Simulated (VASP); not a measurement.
# NbRh (P4/mmm) in VASP: a series of runs, part 2 of 2

VASP 6.6.1.

### 4 Single point, r2SCAN

This run uses another cell than the first one, of 15.32 Å³/atom.

POSCAR reads:

```
NbRh
1.0
    2.8290309400      0.0000000000      0.0000000000
    0.0000000000      2.8290309400      0.0000000000
    0.0000000000      0.0000000000      3.8292117000
Nb Rh
1 1
Direct
    0.0000000000      0.0000000000      0.0000000000
    0.5000000000      0.5000000000      0.5000000000
```

INCAR.step1 reads:

```
SYSTEM = NbRh
PREC = Accurate ; ENCUT = 520
ISMEAR = -1 ; SIGMA = 0.1
LREAL = .False. ; LASPH = .True.
NELM = 100 ; NBANDS = 21
GGA = PE ; ALGO = Normal
EDIFF = 1E-4 ; LWAVE = .True.
LCHARG = .False.
```

INCAR.step2 reads:

```
SYSTEM = NbRh
PREC = Accurate ; ENCUT = 520
EDIFF = 1E-7 ; ISMEAR = -1
SIGMA = 0.1 ; LREAL = .False.
LASPH = .True. ; NELM = 100
ALGO = Normal ; ISIF = 2
LWAVE = .False. ; LCHARG = .False.
METAGGA = R2SCAN ; LMIXTAU = .True.
NBANDS = 21 ; ISTART = 1
```

KPOINTS reads:

```
regular mesh
0
Gamma
  12 12 9
  0 0 0
```

Potentials or basis: VASP PAW PBE potentials, release 64 (Nb_sv, Rh_pv).

Run with:

```bash
$ cat potpaw_PBE.64/Nb_sv/POTCAR potpaw_PBE.64/Rh_pv/POTCAR > POTCAR
$ cp INCAR.step1 INCAR
$ mpirun -np 1 vasp_std > vasp.out
$ cp INCAR.step2 INCAR
$ mpirun -np 1 vasp_std > vasp.out
```

OUTCAR:

```text
SYSTEM = NbRh
   PREC = Accurate
   ENCUT = 520
   EDIFF = 1E-7
   ISMEAR = -1
   LREAL = .False.
   LASPH = .True.
   NELM = 100
   ISIF = 2
   METAGGA = R2SCAN
   ISTART = 1

 ion  position               nearest neighbor table
   1  0.000  0.000  0.000-   2 2.77   2 2.77   2 2.77   2 2.77   2 2.77   2 2.77   2 2.77   2 2.77

   2  0.500  0.500  0.500-   1 2.77   1 2.77   1 2.77   1 2.77   1 2.77   1 2.77   1 2.77   1 2.77

  LATTYP: Found a simple tetragonal cell.
 ALAT       =     2.8290309400
[... 767 lines left out ...]
------------------------ aborting loop because EDIFF is reached ----------------------------------------

  FORCE on cell =-STRESS in cart. coord.  units (eV):
  Direction    XX          YY          ZZ          XY          YZ          ZX
  --------------------------------------------------------------------------------------
  -------------------------------------------------------------------------------------
  Total        1.0259761      1.0259761      0.9961679      0.0000000      0.0000000      0.0000000
  in kB       53.6368227     53.6368227     52.0784868      0.0000000      0.0000000      0.0000000
  external PRESSURE =      53.1173774 kB  Pullay stress =       0.0000000 kB

 VOLUME and BASIS-vectors are now :
 -----------------------------------------------------------------------------
  energy-cutoff  :      520.00
  volume of cell :       30.65
      direct lattice vectors                 reciprocal lattice vectors
     2.829030940  0.000000000  0.000000000     0.353477930  0.000000000  0.000000000
     0.000000000  2.829030940  0.000000000     0.000000000  0.353477930  0.000000000
     0.000000000  0.000000000  3.829211700     0.000000000  0.000000000  0.261150356

 POSITION                                       TOTAL-FORCE (eV/Angst)
 -----------------------------------------------------------------------------------
      0.00000      0.00000      0.00000         0.000000      0.000000      0.000000
      1.41452      1.41452      1.91461         0.000000      0.000000      0.000000
 -----------------------------------------------------------------------------------
    total drift:                                0.000000      0.000000     -0.000000

  FREE ENERGIE OF THE ION-ELECTRON SYSTEM (eV)
  ---------------------------------------------------
  free  energy   TOTEN  =       -49.9078091682 eV

  energy  without entropy=      -49.8562720392  energy(sigma->0) =      -49.88204060
```

OUTCAR.step1:

```text
SYSTEM = NbRh
   PREC = Accurate
   ENCUT = 520
   ISMEAR = -1
   LREAL = .False.
   LASPH = .True.
[... 799 lines left out ...]
      0.00000      0.00000      0.00000         0.000000      0.000000      0.000000
      1.41452      1.41452      1.91461         0.000000      0.000000      0.000000
 -----------------------------------------------------------------------------------
    total drift:                                0.000000      0.000000     -0.000000

  FREE ENERGIE OF THE ION-ELECTRON SYSTEM (eV)
  ---------------------------------------------------
  free  energy   TOTEN  =       -18.3234102632 eV

  energy  without entropy=      -18.2681116526  energy(sigma->0) =      -18.29576096
```

OSZICAR.step1:

```text
N       E                     dE             d eps       ncg     rms          rms(c)
DAV:   1     0.316337508767E+03    0.31634E+03   -0.16847E+04  5880   0.148E+03
DAV:   2    -0.782284914624E+01   -0.32416E+03   -0.31573E+03  6345   0.511E+02
DAV:   3    -0.187345906495E+02   -0.10912E+02   -0.10460E+02  8636   0.901E+01
DAV:   4    -0.192855417974E+02   -0.55095E+00   -0.54683E+00  8535   0.157E+01
DAV:   5    -0.193004210244E+02   -0.14879E-01   -0.14876E-01  8574   0.243E+00    0.110E+01
DAV:   6    -0.184162604909E+02    0.88416E+00   -0.18458E+00  8093   0.134E+01    0.345E+00
DAV:   7    -0.183705259021E+02    0.45735E-01   -0.70696E-01  9458   0.628E+00    0.234E+00
DAV:   8    -0.183205059592E+02    0.50020E-01   -0.25163E-01  6770   0.355E+00    0.106E+00
DAV:   9    -0.183235644745E+02   -0.30585E-02   -0.19965E-02  7014   0.142E+00    0.891E-02
DAV:  10    -0.183233846414E+02    0.17983E-03   -0.13175E-03  8259   0.340E-01    0.590E-02
DAV:  11    -0.183234102632E+02   -0.25622E-04   -0.54630E-05  4703   0.798E-02
   1 F= -.18323410E+02 E0= -.18295761E+02  d E =-.552986E-01
```

It took 5.2 min on 1 thread of Intel Xeon 8259CL, shared host; peak memory 0.22 GiB.

What came out:

```yaml
Free_energy: -49.9078 eV
Pressure: 5.3 GPa
Band_gap_on_the_k_mesh: zero (bands 14 and 15 overlap by 4.97 eV)
```

Stress tensor (GPa, compression positive):
```
5.36 0.00 0.00
0.00 5.36 0.00
0.00 0.00 5.21
```

Levels at points of the mesh, in eV from the Fermi level:
| k point | band 10 | band 11 | band 12 | band 13 | band 14 | band 15 | band 16 | band 17 | band 18 | band 19 |
| --- | --- | --- | --- | --- | --- | --- | --- | --- | --- | --- |
| (0.00, 0.00, 0.00) | -5.30 | -2.40 | -2.40 | -1.09 | -0.76 | 1.23 | 4.33 | 4.33 | 4.51 | 4.72 |
| (0.50, 0.00, 0.00) | -3.32 | -3.12 | -1.97 | -1.76 | -1.49 | -1.42 | 1.43 | 2.79 | 2.99 | 7.55 |
| (0.50, 0.50, 0.00) | -5.25 | -5.25 | 0.65 | 1.49 | 3.54 | 3.54 | 3.78 | 3.78 | 4.09 | 6.26 |

Caveat: the cell stands under pressure; the PAW data sets were made with another functional, which shifts forces and pressure a little.

### 5 Single point, r2SCAN

This run uses another cell than the first one, of 15.64 Å³/atom.

POSCAR reads:

```
NbRh
1.0
    2.8481465900      0.0000000000      0.0000000000
    0.0000000000      2.8481465900      0.0000000000
    0.0000000000      0.0000000000      3.8550855400
Nb Rh
1 1
Direct
    0.0000000000      0.0000000000      0.0000000000
    0.5000000000      0.5000000000      0.5000000000
```

INCAR.step1 reads:

```
SYSTEM = NbRh
  PREC = Accurate
  ENCUT = 520
  ISMEAR = -1
  SIGMA = 0.1
  LREAL = .FALSE.
  LASPH = .TRUE.
  NELM = 100
  NBANDS = 21
  GGA = PE
  ALGO = Normal
  EDIFF = 1E-4
  LWAVE = .TRUE.
  LCHARG = .FALSE.
```

INCAR.step2 reads:

```
SYSTEM = NbRh
  PREC = Accurate
  ENCUT = 520
  EDIFF = 1E-6
  ISMEAR = -1
  SIGMA = 0.1
  LREAL = .FALSE.
  LASPH = .TRUE.
  NELM = 100
  ALGO = Normal
  ISIF = 2
  LWAVE = .FALSE.
  LCHARG = .TRUE.
  METAGGA = R2SCAN
  LMIXTAU = .TRUE.
  LELF = .TRUE.
  LVHAR = .TRUE.
  NBANDS = 21
  ISTART = 1
```

KPOINTS reads:

```
Automatic mesh
0
G
  12 12 9
  0 0 0
```

Potentials or basis: VASP PAW PBE potentials, release 64 (Nb_sv, Rh_pv).

Run with:

```bash
$ cat potpaw_PBE.64/Nb_sv/POTCAR potpaw_PBE.64/Rh_pv/POTCAR > POTCAR
$ cp INCAR.step1 INCAR
$ mpirun -np 1 vasp_std > vasp.out
$ cp INCAR.step2 INCAR
$ mpirun -np 1 vasp_std > vasp.out
```

OUTCAR:

```text
SYSTEM = NbRh
   PREC = Accurate
   ENCUT = 520
   EDIFF = 1E-6
   ISMEAR = -1
   LREAL = .FALSE.
   LASPH = .TRUE.
   NELM = 100
   ISIF = 2
   METAGGA = R2SCAN
   ISTART = 1

 ion  position               nearest neighbor table
   1  0.000  0.000  0.000-   2 2.79   2 2.79   2 2.79   2 2.79   2 2.79   2 2.79   2 2.79   2 2.79

   2  0.500  0.500  0.500-   1 2.79   1 2.79   1 2.79   1 2.79   1 2.79   1 2.79   1 2.79   1 2.79

  LATTYP: Found a simple tetragonal cell.
 ALAT       =     2.8481465900
 C/A-ratio  =     1.3535418274

  Lattice vectors:

 A1 = (   2.8481465900,   0.0000000000,   0.0000000000)
 A2 = (   0.0000000000,   2.8481465900,   0.0000000000)
 A3 = (   0.0000000000,   0.0000000000,   3.8550855400)

Analysis of symmetry for initial positions (statically):
=====================================================================
 Subroutine PRICEL returns:
 Original cell was already a primitive cell.

[... 163 lines left out ...]
  ext. energy  EPLUGINS =         0.00000000
  ---------------------------------------------------
  free energy    TOTEN  =       -49.91883888 eV

  energy without entropy =      -49.86638426  energy(sigma->0) =      -49.89261157

 E-fermi :  11.8175     XC(G=0): -14.4346

 val. band max:       11.8038288293   @ k =   0.4167   0.0833   0.3333
 cond. band min:      11.8527418205   @ k =   0.3333   0.1667   0.1111
 fundamental gap:      0.0489129912
 Fermi energy:        11.8175128773

 k-point     1 :       0.0000    0.0000    0.0000
  band No.  band energies     occupation
      1     -44.9745      2.00000
      2     -36.1008      2.00000
      3     -35.8775      2.00000
      4     -35.8775      2.00000
      5     -20.3225      2.00000
      6     -19.7658      2.00000
[... 565 lines left out ...]
     20      24.3727      0.00000
     21      24.6678      0.00000

 [... further k-points ...]

------------------------ aborting loop because EDIFF is reached ----------------------------------------

  FORCE on cell =-STRESS in cart. coord.  units (eV):
  Direction    XX          YY          ZZ          XY          YZ          ZX
  --------------------------------------------------------------------------------------
  -------------------------------------------------------------------------------------
  Total        0.0851117      0.0851117     -0.0152867      0.0000000      0.0000000      0.0000000
  in kB        4.3605481      4.3605481     -0.7831864      0.0000000      0.0000000      0.0000000
  external PRESSURE =       2.6459700 kB  Pullay stress =       0.0000000 kB

 VOLUME and BASIS-vectors are now :
 -----------------------------------------------------------------------------
  energy-cutoff  :      520.00
  volume of cell :       31.27
      direct lattice vectors                 reciprocal lattice vectors
     2.848146590  0.000000000  0.000000000     0.351105524  0.000000000  0.000000000
     0.000000000  2.848146590  0.000000000     0.000000000  0.351105524  0.000000000
     0.000000000  0.000000000  3.855085540     0.000000000  0.000000000  0.259397616

 POSITION                                       TOTAL-FORCE (eV/Angst)
 -----------------------------------------------------------------------------------
      0.00000      0.00000      0.00000         0.000000      0.000000      0.000000
      1.42407      1.42407      1.92754         0.000000      0.000000      0.000000
 -----------------------------------------------------------------------------------
    total drift:                                0.000000      0.000000     -0.000000

  FREE ENERGIE OF THE ION-ELECTRON SYSTEM (eV)
  ---------------------------------------------------
  free  energy   TOTEN  =       -49.9188388754 eV

  energy  without entropy=      -49.8663842560  energy(sigma->0) =      -49.89261157
```

OUTCAR.step1:

```text
SYSTEM = NbRh
   PREC = Accurate
   ENCUT = 520
   ISMEAR = -1
   LREAL = .FALSE.
   LASPH = .TRUE.
[... 799 lines left out ...]
      0.00000      0.00000      0.00000         0.000000      0.000000      0.000000
      1.42407      1.42407      1.92754         0.000000      0.000000      0.000000
 -----------------------------------------------------------------------------------
    total drift:                                0.000000      0.000000     -0.000000

  FREE ENERGIE OF THE ION-ELECTRON SYSTEM (eV)
  ---------------------------------------------------
  free  energy   TOTEN  =       -18.3467160499 eV

  energy  without entropy=      -18.2903891323  energy(sigma->0) =      -18.31855259
```

Wall time 5 min (1 thread of Intel Xeon 8259CL, shared host); peak memory 0.23 GiB.

Results:

| Item | Value |
| --- | --- |
| Free energy | -49.9188 eV |
| Pressure | 0.3 GPa |
| Band gap on the k mesh | zero (bands 14 and 15 overlap by 4.84 eV) |

Caveat: the PAW data sets were made with another functional, which shifts forces and pressure a little.

### 6 Summary

```tsv
cell	gap on the mesh (eV)	pressure (GPa)
a = 2.790, b = 2.790, c = 3.776 Å, 2 atoms	none	17.2
a = 2.810, b = 2.810, c = 3.803 Å, 2 atoms	none	11.0
a = 2.829, b = 2.829, c = 3.829 Å, 2 atoms	none	5.3
a = 2.848, b = 2.848, c = 3.855 Å, 2 atoms	none	0.3
```

Alike in all rows: task single point; level r2SCAN; potentials or basis VASP PAW PBE potentials, release 64 (Nb_sv, Rh_pv); no spin polarisation; k mesh 12 × 12 × 9; cutoff (eV) 520; smearing fermi-dirac 0.1 eV.

Caveats: the PAW data sets were made with another functional, which shifts forces and pressure a little; the cell stands under pressure (at least some runs).

Total energies depend on the potentials used, so only differences within one code and one set of settings carry meaning.
